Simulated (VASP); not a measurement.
# LaBi under strain, part 3 of 4

How does the pressure of LaBi answer to a change of volume? The bands are shown for each cell. All runs use LDA. Left out of this account: 1 further run (fields: a reference on another mesh). The start is a computed cell from the Materials Project.

VASP 6.6.1; LDA; plane waves and PAW (La, Bi_d).

Still holding for the runs below: Spin-orbit coupling is off here; with elements this heavy it splits and shifts levels by tenths of an eV or more.

So far, pressure (GPa): step 2 (bands, cell as listed) -3.56; step 3 (cell volume +4.0 %) -5.02; step 4 (cell volume +8.0 %) -6.16; step 5 (bands, sheared, principal strains -3.0, +0.9, +2.1 %) -3.46.

### Step 6. Bands, volume times 0.96

The cell is compressed evenly, with fractional positions held.

File INCAR:

```
SYSTEM = LaBi
PREC = Accurate
ENCUT = 400
EDIFF = 1E-06
NELM = 100
ISMEAR = -1
SIGMA = 0.05
LREAL = .FALSE.
ALGO = Normal
GGA = CA
NBANDS = 25
LASPH = .TRUE.
LORBIT = 11
LWAVE = .FALSE.
LCHARG = .FALSE.
KPAR = 2
```

File POSCAR:

```
LaBi
1.0
    0.0000000000      3.2865706226      3.2865706226
    3.2865706226      0.0000000000      3.2865706226
    3.2865706226      3.2865706226      0.0000000000
La Bi
1 1
Direct
    0.5000000000      0.5000000000      0.5000000000
    0.0000000000      0.0000000000      0.0000000000
```

File KPOINTS:

```
Automatic mesh
0
Gamma
10 10 10
0 0 0
```

File KPOINTS_OPT:

```
Line mode
16
Line-mode
Reciprocal
  0.00000000   0.00000000   0.00000000 GAMMA
  0.50000000   0.00000000   0.50000000 X

  0.50000000   0.00000000   0.50000000 X
  0.50000000   0.25000000   0.75000000 W

  0.50000000   0.25000000   0.75000000 W
  0.37500000   0.37500000   0.75000000 K

  0.37500000   0.37500000   0.75000000 K
  0.00000000   0.00000000   0.00000000 GAMMA

  0.00000000   0.00000000   0.00000000 GAMMA
  0.50000000   0.50000000   0.50000000 L

  0.50000000   0.50000000   0.50000000 L
  0.62500000   0.25000000   0.62500000 U

  0.62500000   0.25000000   0.62500000 U
  0.50000000   0.25000000   0.75000000 W

  0.50000000   0.25000000   0.75000000 W
  0.50000000   0.50000000   0.50000000 L

  0.50000000   0.50000000   0.50000000 L
  0.37500000   0.37500000   0.75000000 K

  0.62500000   0.25000000   0.62500000 U
  0.50000000   0.00000000   0.50000000 X
```

The projector-augmented-wave data sets are La and Bi_d (LDA family, release 64).

Command:

```bash
$ mpirun -np 2 vasp_std
```

The log of the run:

```text
[... set-up lines as in an earlier step ...]
 entering main loop
       N       E                     dE             d eps       ncg     rms          rms(c)
DAV:   1     0.236830382416E+03    0.23683E+03   -0.95556E+03  2518   0.120E+03
DAV:   2     0.173635393565E+02   -0.21947E+03   -0.20251E+03  2450   0.276E+02
DAV:   3    -0.994818825037E+01   -0.27312E+02   -0.26429E+02  2930   0.117E+02
DAV:   4    -0.123315846854E+02   -0.23834E+01   -0.23703E+01  4321   0.286E+01
DAV:   5    -0.123886369025E+02   -0.57052E-01   -0.57018E-01  3145   0.342E+00    0.289E+00
DAV:   6    -0.123141076238E+02    0.74529E-01   -0.11199E-01  4081   0.199E+00    0.164E+00
DAV:   7    -0.122857008000E+02    0.28407E-01   -0.58792E-02  2960   0.180E+00    0.381E-01
DAV:   8    -0.122858392725E+02   -0.13847E-03   -0.45499E-03  4228   0.372E-01    0.150E-01
DAV:   9    -0.122857124473E+02    0.12683E-03   -0.54288E-04  3601   0.138E-01    0.203E-02
DAV:  10    -0.122857158747E+02   -0.34275E-05   -0.44698E-05  4131   0.417E-02    0.934E-03
DAV:  11    -0.122857178297E+02   -0.19550E-05   -0.38548E-06  3239   0.116E-02    0.382E-03
DAV:  12    -0.122857178385E+02   -0.88148E-08   -0.34426E-07  1517   0.677E-03
   1 F= -.12285718E+02 E0= -.12284731E+02  d E =-.197419E-02
 Start KPOINTS_OPT (optional k-point list driver)
k-point batch [1-47\160]
       N       E                     dE             ncg
DAV:   1     0.619496271057E+03   -0.27093E+05     2526
DAV:   2    -0.953522376871E+04   -0.10155E+05     2482
DAV:   3    -0.107930232400E+05   -0.12578E+04     2904
DAV:   4    -0.109004461199E+05   -0.10742E+03     4190
DAV:   5    -0.109043628243E+05   -0.39167E+01     3361
DAV:   6    -0.109047625759E+05   -0.39975E+00     4235
DAV:   7    -0.109047692150E+05   -0.66392E-02     3316
DAV:   8    -0.109047696428E+05   -0.42782E-03     4089
DAV:   9    -0.109047696544E+05   -0.11535E-04     2958
DAV:  10    -0.109047696549E+05   -0.50902E-06     2042
[...]
k-point batch [142-160\160]
       N       E                     dE             ncg
DAV:   1     0.186393481327E+05   -0.13246E+05     1046
DAV:   2     0.146046364659E+05   -0.40347E+04     1024
DAV:   3     0.141188460861E+05   -0.48579E+03     1185
DAV:   4     0.140784994491E+05   -0.40347E+02     1609
DAV:   5     0.140768791043E+05   -0.16203E+01     1425
DAV:   6     0.140767354902E+05   -0.14361E+00     1602
DAV:   7     0.140767322368E+05   -0.32534E-02     1402
DAV:   8     0.140767320196E+05   -0.21716E-03     1594
DAV:   9     0.140767320140E+05   -0.56149E-05     1360
DAV:  10     0.140767320138E+05   -0.22029E-06      794
```

It took 85 s on 2 MPI ranks of AMD EPYC 7R43, shared host; peak memory 0.39 GiB.

From OUTCAR (step 6):

```text
   ENCUT  =  400.0 eV  29.40 Ry    5.42 a.u.   7.58  7.58  7.58*2*pi/ulx,y,z

   NELECT =      26.0000    total number of electrons

 E-fermi :   6.6983

 k-point     1 :       0.0000    0.0000    0.0000
  band No.  band energies     occupation
    ...
      6     -14.8986      2.00000
      7      -9.5670      2.00000
      8      -9.5670      2.00000
      9      -9.5670      2.00000
     10      -3.7928      2.00000
     11       6.9068      0.03045
     12       6.9068      0.03045
     13       6.9068      0.03045
     14       7.8969      0.00000
     15       7.8969      0.00000
    ...

  Total       -0.7651285     -0.7651285     -0.7651285      0.0000000      0.0000000     -0.0000000
  in kB      -17.2657742    -17.2657742    -17.2657742      0.0000000      0.0000000     -0.0000000
  external PRESSURE =     -17.2657742 kB  Pullay stress =       0.0000000 kB

 POSITION                                       TOTAL-FORCE (eV/Angst)
 -----------------------------------------------------------------------------------
      3.28657      3.28657      3.28657         0.000000     -0.000000     -0.000000
      0.00000      0.00000      0.00000         0.000000      0.000000      0.000000
 -----------------------------------------------------------------------------------
    total drift:                               -0.000000      0.000000      0.000000

  FREE ENERGIE OF THE ION-ELECTRON SYSTEM (eV)
  ---------------------------------------------------
  free  energy   TOTEN  =       -12.2857178385 eV

  energy  without entropy=      -12.2837436518  energy(sigma->0) =      -12.28473075

[... 3 parts as in an earlier step ...]

[... 13 further parts left out ...]
```

This step gave:

| Property | Result |
| --- | --- |
| irreducible k-points | 47 |
| symmetry operations | 48 |
| free energy (TOTEN) | -12.29 eV |
| energy at zero smearing | -12.28 eV |
| Fermi energy | 6.698 eV |
| pressure | -1.727 GPa |

Electronic bands along the path, in eV, zero at the Fermi level; # counts the bands kept:

```csv
point,#1,#2,#3,#4,#5,#6,#7
Γ,0.21,0.21,0.21,1.20,1.20,1.20,1.63
0.47 of the way,-2.10,-0.32,-0.32,0.35,1.76,1.76,1.82
X,-1.59,-0.29,-0.29,-0.26,1.78,1.81,1.85
0.47 of the way,-1.58,-1.07,-1.00,0.66,1.75,1.81,1.84
W,-1.79,-1.45,-1.45,1.50,1.50,1.82,1.82
0.47 of the way,-1.85,-1.53,-1.22,1.20,1.66,1.81,1.84
K,-1.90,-1.56,-1.01,0.92,1.75,1.77,1.85
0.47 of the way,-2.45,-1.37,-1.01,1.46,1.55,1.76,1.85
Γ,0.21,0.21,0.21,1.20,1.20,1.20,1.63
0.47 of the way,-1.82,-0.89,-0.89,1.21,1.56,1.56,1.89
L,-3.30,-1.65,-1.65,1.57,1.75,1.75,1.92
0.47 of the way,-2.90,-1.57,-1.48,1.50,1.70,1.74,1.88
U,-1.90,-1.56,-1.01,0.92,1.75,1.77,1.85
0.47 of the way,-1.86,-1.53,-1.18,1.15,1.68,1.80,1.84
W,-1.79,-1.45,-1.45,1.50,1.50,1.82,1.82
0.53 of the way,-2.78,-1.54,-1.45,1.53,1.63,1.77,1.87
L,-3.30,-1.65,-1.65,1.57,1.75,1.75,1.92
0.47 of the way,-2.90,-1.57,-1.48,1.50,1.70,1.74,1.88
K,-1.90,-1.56,-1.01,0.92,1.75,1.77,1.85
jump to U,-1.90,-1.56,-1.01,0.92,1.75,1.77,1.85
0.47 of the way,-1.58,-1.11,-0.57,0.35,1.77,1.80,1.85
X,-1.59,-0.29,-0.29,-0.26,1.78,1.81,1.85
```

Of the projections kept (La, Bi), the largest for each band there; the rest of the weight can lie on other orbitals:

```csv
point,#1,#2,#3,#4,#5,#6,#7
Γ,Bi 0.54,Bi 0.54,Bi 0.54,La 0.93,La 0.93,La 0.93,La 1.00
X,Bi 0.77,Bi 0.69,Bi 0.69,La 0.90,La 1.00,La 0.99,La 1.00
W,Bi 0.66,Bi 0.67,Bi 0.67,La 0.95,La 0.95,La 1.00,La 1.00
K,Bi 0.66,Bi 0.71,Bi 0.64,La 0.87,La 1.00,La 0.99,La 1.00
Γ,Bi 0.54,Bi 0.54,Bi 0.54,La 0.93,La 0.93,La 0.93,La 1.00
L,Bi 0.68,Bi 0.59,Bi 0.59,La 0.99,La 1.00,La 1.00,La 1.00
```

 The pressure is -1.73 GPa.

Between step 2 and this run (cell volume -4.0 %) the value for the pressure moves from -3.56 GPa to -1.73 GPa.

### Step 7. Bands, volume times 0.92

The cell is scaled evenly once more. A prediction first. A parabola through the 4 pressures of evenly scaled cells so far, P = -3.56 -41.0 t +93 t² GPa with t = ln(V/V₁) and V₁ the volume at scale 1, gives 0.51 GPa at t = -0.0834.

INCAR is that of step 6.

File POSCAR:

```
LaBi
1.0
    0.0000000000      3.2402747288      3.2402747288
    3.2402747288      0.0000000000      3.2402747288
    3.2402747288      3.2402747288      0.0000000000
La Bi
1 1
Direct
    0.5000000000      0.5000000000      0.5000000000
    0.0000000000      0.0000000000      0.0000000000
```

KPOINTS is that of step 6.

KPOINTS_OPT is that of step 6.

Command:

```bash
$ mpirun -np 2 vasp_std
```

The log of the run:

```text
[... set-up lines as in an earlier step ...]
 entering main loop
       N       E                     dE             d eps       ncg     rms          rms(c)
DAV:   1     0.232201849929E+03    0.23220E+03   -0.95830E+03  2590   0.120E+03
DAV:   2     0.154313105053E+02   -0.21677E+03   -0.19995E+03  2435   0.273E+02
DAV:   3    -0.101155484868E+02   -0.25547E+02   -0.24762E+02  2937   0.114E+02
DAV:   4    -0.123483278947E+02   -0.22328E+01   -0.22205E+01  4353   0.279E+01
DAV:   5    -0.124004144343E+02   -0.52087E-01   -0.52055E-01  3149   0.329E+00    0.301E+00
DAV:   6    -0.123264125748E+02    0.74002E-01   -0.99019E-02  4120   0.211E+00    0.172E+00
DAV:   7    -0.122961132226E+02    0.30299E-01   -0.57729E-02  3004   0.184E+00    0.357E-01
DAV:   8    -0.122961091052E+02    0.41175E-05   -0.41025E-03  4212   0.357E-01    0.117E-01
DAV:   9    -0.122960118422E+02    0.97263E-04   -0.39823E-04  3739   0.123E-01    0.221E-02
DAV:  10    -0.122960146594E+02   -0.28172E-05   -0.31089E-05  4029   0.351E-02    0.975E-03
DAV:  11    -0.122960160942E+02   -0.14349E-05   -0.26751E-06  3233   0.105E-02    0.332E-03
DAV:  12    -0.122960160852E+02    0.90208E-08   -0.22732E-07  1489   0.507E-03
   1 F= -.12296016E+02 E0= -.12294926E+02  d E =-.218007E-02
 Start KPOINTS_OPT (optional k-point list driver)
k-point batch [1-47\160]
       N       E                     dE             ncg
DAV:   1     0.934379643090E+03   -0.27609E+05     2582
DAV:   2    -0.905618219970E+04   -0.99906E+04     2474
DAV:   3    -0.102685571981E+05   -0.12124E+04     2897
DAV:   4    -0.103735337878E+05   -0.10498E+03     4203
DAV:   5    -0.103773542154E+05   -0.38204E+01     3285
DAV:   6    -0.103777108726E+05   -0.35666E+00     4160
DAV:   7    -0.103777167443E+05   -0.58718E-02     3228
DAV:   8    -0.103777171973E+05   -0.45301E-03     4068
DAV:   9    -0.103777172078E+05   -0.10503E-04     3072
DAV:  10    -0.103777172083E+05   -0.45792E-06     2002
[...]
k-point batch [142-160\160]
       N       E                     dE             ncg
DAV:   1     0.195044890081E+05   -0.13939E+05     1014
DAV:   2     0.154147166855E+05   -0.40898E+04      950
DAV:   3     0.148717617233E+05   -0.54295E+03     1222
DAV:   4     0.148294944115E+05   -0.42267E+02     1569
DAV:   5     0.148276821845E+05   -0.18122E+01     1441
DAV:   6     0.148275253318E+05   -0.15685E+00     1581
DAV:   7     0.148275216839E+05   -0.36479E-02     1428
DAV:   8     0.148275213404E+05   -0.34353E-03     1620
DAV:   9     0.148275213326E+05   -0.77574E-05     1339
DAV:  10     0.148275213323E+05   -0.34809E-06      818
```

Run time: 84 s. Hardware: 2 MPI ranks; peak memory 0.38 GiB.

OUTCAR, selected parts (step 7):

```text
   ENCUT  =  400.0 eV  29.40 Ry    5.42 a.u.   7.47  7.47  7.47*2*pi/ulx,y,z

   NELECT =      26.0000    total number of electrons

 E-fermi :   7.1166

 k-point     1 :       0.0000    0.0000    0.0000
  band No.  band energies     occupation
    ...
      6     -14.5125      2.00000
      7      -9.0309      2.00000
      8      -9.0309      2.00000
      9      -9.0309      2.00000
     10      -3.4819      2.00000
     11       7.3582      0.01580
     12       7.3582      0.01580
     13       7.3582      0.01580
     14       8.3245      0.00000
     15       8.3245      0.00000
    ...

  Total        0.2432071      0.2432071      0.2432071      0.0000000      0.0000000      0.0000000
  in kB        5.7267913      5.7267913      5.7267913      0.0000000      0.0000000      0.0000000
  external PRESSURE =       5.7267913 kB  Pullay stress =       0.0000000 kB

 POSITION                                       TOTAL-FORCE (eV/Angst)
 -----------------------------------------------------------------------------------
      3.24027      3.24027      3.24027         0.000000      0.000000      0.000000
      0.00000      0.00000      0.00000         0.000000      0.000000      0.000000
 -----------------------------------------------------------------------------------
    total drift:                               -0.000000      0.000000      0.000000

  FREE ENERGIE OF THE ION-ELECTRON SYSTEM (eV)
  ---------------------------------------------------
  free  energy   TOTEN  =       -12.2960160852 eV

  energy  without entropy=      -12.2938360140  energy(sigma->0) =      -12.29492605

[... 4 parts as in an earlier step ...]

[... 12 further parts left out ...]
```

Numbers from this step:

```
free energy (TOTEN)     : -12.30 eV
energy at zero smearing : -12.29 eV
Fermi energy            : 7.117 eV
pressure                : 0.5727 GPa
```

The electronic bands at the labelled points (eV, zero at the Fermi level; # counts the bands kept):

```csv
point,#1,#2,#3,#4,#5,#6,#7
Γ,0.24,0.24,0.24,1.21,1.21,1.21,1.73
0.47 of the way,-2.17,-0.31,-0.31,0.31,1.87,1.87,1.95
X,-1.56,-0.33,-0.25,-0.25,1.91,1.95,1.99
0.53 of the way,-1.56,-1.24,-1.10,0.82,1.86,1.94,1.98
W,-1.84,-1.46,-1.46,1.58,1.58,1.96,1.96
0.47 of the way,-1.90,-1.53,-1.24,1.25,1.77,1.94,1.97
K,-1.94,-1.55,-1.03,0.94,1.87,1.90,1.98
0.47 of the way,-2.53,-1.43,-1.04,1.54,1.61,1.89,1.98
Γ,0.24,0.24,0.24,1.21,1.21,1.21,1.73
0.47 of the way,-1.86,-0.92,-0.92,1.25,1.63,1.63,2.03
L,-3.41,-1.73,-1.73,1.67,1.88,1.88,2.07
0.53 of the way,-2.87,-1.59,-1.48,1.53,1.82,1.86,2.02
U,-1.94,-1.55,-1.03,0.94,1.87,1.90,1.98
0.53 of the way,-1.90,-1.53,-1.24,1.25,1.77,1.94,1.97
W,-1.84,-1.46,-1.46,1.58,1.58,1.96,1.96
0.47 of the way,-2.71,-1.55,-1.45,1.60,1.69,1.90,2.00
L,-3.41,-1.73,-1.73,1.67,1.88,1.88,2.07
0.47 of the way,-2.99,-1.61,-1.53,1.58,1.82,1.87,2.03
K,-1.94,-1.55,-1.03,0.94,1.87,1.90,1.98
jump to U,-1.94,-1.55,-1.03,0.94,1.87,1.90,1.98
0.53 of the way,-1.57,-1.01,-0.49,0.26,1.90,1.94,1.99
X,-1.56,-0.33,-0.25,-0.25,1.91,1.95,1.99
```

Of the projections kept (La, Bi), the largest for each band there; the rest of the weight can lie on other orbitals:

| point | #1 | #2 | #3 | #4 | #5 | #6 | #7 |
| --- | --- | --- | --- | --- | --- | --- | --- |
| Γ | Bi 0.54 | Bi 0.54 | Bi 0.54 | La 0.92 | La 0.92 | La 0.92 | La 1.00 |
| X | Bi 0.75 | La 0.89 | Bi 0.68 | Bi 0.68 | La 1.00 | La 0.99 | La 1.00 |
| W | Bi 0.66 | Bi 0.65 | Bi 0.65 | La 0.94 | La 0.94 | La 1.00 | La 1.00 |
| K | Bi 0.65 | Bi 0.70 | Bi 0.64 | La 0.85 | La 1.00 | La 0.99 | La 1.00 |
| Γ | Bi 0.54 | Bi 0.54 | Bi 0.54 | La 0.92 | La 0.92 | La 0.92 | La 1.00 |
| L | Bi 0.68 | Bi 0.59 | Bi 0.59 | La 0.98 | La 0.99 | La 0.99 | La 1.00 |

 The pressure is 0.57 GPa. The parabola predicted 0.51 GPa, -0.07 GPa off.

(Part 3 of 4 ends here.)

[Lines on the potential files, build, host, timing and source positions are cut from VASP's logs without a mark.]

[Logs are printed without paths, hosts, clocks, repeated set-up lines and the standing remarks that a program may print on its own settings, such as how far it seeks lower states.]

[Hosts, paths, dates, database ids (printed as entryN), source tags and the programs' standing remarks are cut or masked in the printed files.]

[A measured line is paired with the nearest computed mode of its activity, which favours agreement.]

[In band tables of VASP the shares of atoms and orbitals are scaled to a sum of 1 inside the atoms' spheres.]
